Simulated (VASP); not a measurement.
**AlN in VASP 6.6.1, single-point calculation**

INCAR

```
ISMEAR = -1
GGA = PE
EDIFF = 1E-7
LASPH = .TRUE.
NSW = 0
AMIX = 3
ISIF = 2
ENCUT = 520
BMIX = 0.0001
IMIX = 1
IBRION = -1
LREAL = .FALSE.
SIGMA = 0.02
NELM = 53
LCHARG = .FALSE.
PREC = Accurate
NBANDS = 16
LWAVE = .FALSE.
```

KPOINTS

```
KPOINTS created by Atomic Simulation Environment
0
Gamma
12 12 6
0 0 0
```

POSCAR

```
Al N
 1.0000000000000000
     3.0675501517259760    0.0000000000288676    0.0000000000000000
    -1.5337750758879880    2.6565763587630706    0.0000000000000000
     0.0000000000000000    0.0000000000000000    4.9785885508999996
 Al  N
   2   2
Cartesian
 -0.0000000000166668  1.7710509058516695  0.0015503035080762
  1.5337750758546547  0.8855254529402685  2.4908445789580753
 -0.0000000000166668  1.7710509058516695  1.8903133458339236
  1.5337750758546547  0.8855254529402685  4.3796076212839230
```

The recommended PBE PAW datasets give the neutral cell 16 valence electrons.

Command

```
mpirun -np 1 vasp_std
```

OSZICAR

```
N       E                     dE             d eps       ncg     rms          rms(c)
DAV:   1     0.427651212517E+02    0.42765E+02   -0.73760E+03  2432   0.899E+02
DAV:   2    -0.310623836074E+02   -0.73828E+02   -0.68029E+02  3392   0.190E+02
DAV:   3    -0.345621826642E+02   -0.34998E+01   -0.34910E+01  3080   0.430E+01
DAV:   4    -0.345827137514E+02   -0.20531E-01   -0.20530E-01  3016   0.371E+00
DAV:   5    -0.345829787156E+02   -0.26496E-03   -0.26496E-03  3088   0.423E-01    0.124E+01
DAV:   6    -0.218046238556E+03   -0.18346E+03   -0.79688E+02  2720   0.198E+02    0.659E+01
DAV:   7    -0.383993853696E+04   -0.36219E+04   -0.18003E+04  4256   0.720E+02    0.243E+02
DAV:   8    -0.277216984274E+05   -0.23882E+05   -0.91681E+04  3056   0.233E+03    0.723E+02
DAV:   9    -0.140248470083E+06   -0.11253E+06   -0.22263E+05  4840   0.153E+03    0.212E+03
```

Standard output (part)

```
POSCAR found type information on POSCAR AlN
 POSCAR found :  2 types and       4 ions
 LDA part: xc-table for (Slater+PW92), standard interpolation
 POSCAR, INCAR and KPOINTS ok, starting setup
 WAVECAR not read
 entering main loop
|     EEEEEEE  RRRRRR   RRRRRR   OOOOOOO  RRRRRR      ###     ###     ###     |
|     E        R     R  R     R  O     O  R     R     ###     ###     ###     |
|     E        R     R  R     R  O     O  R     R     ###     ###     ###     |
|     EEEEE    RRRRRR   RRRRRR   O     O  RRRRRR       #       #       #      |
|     E        R    R   R    R   O     O  R    R      ###     ###     ###     |
|     EEEEEEE  R     R  R     R  OOOOOOO  R     R     ###     ###     ###     |
|     ERROR FEXCP: supplied Exchange-correletion table                        |
|      is too small, maximal index : 8480                                     |
|       ---->  I REFUSE TO CONTINUE WITH THIS SICK JOB ... BYE!!! <----       |
```

VASP stopped with an error.

The fault: mixing far too strong.

The run took about 26 s on one core of a shared host (Intel Xeon Platinum 8488C) and held 0.17 GiB at most.
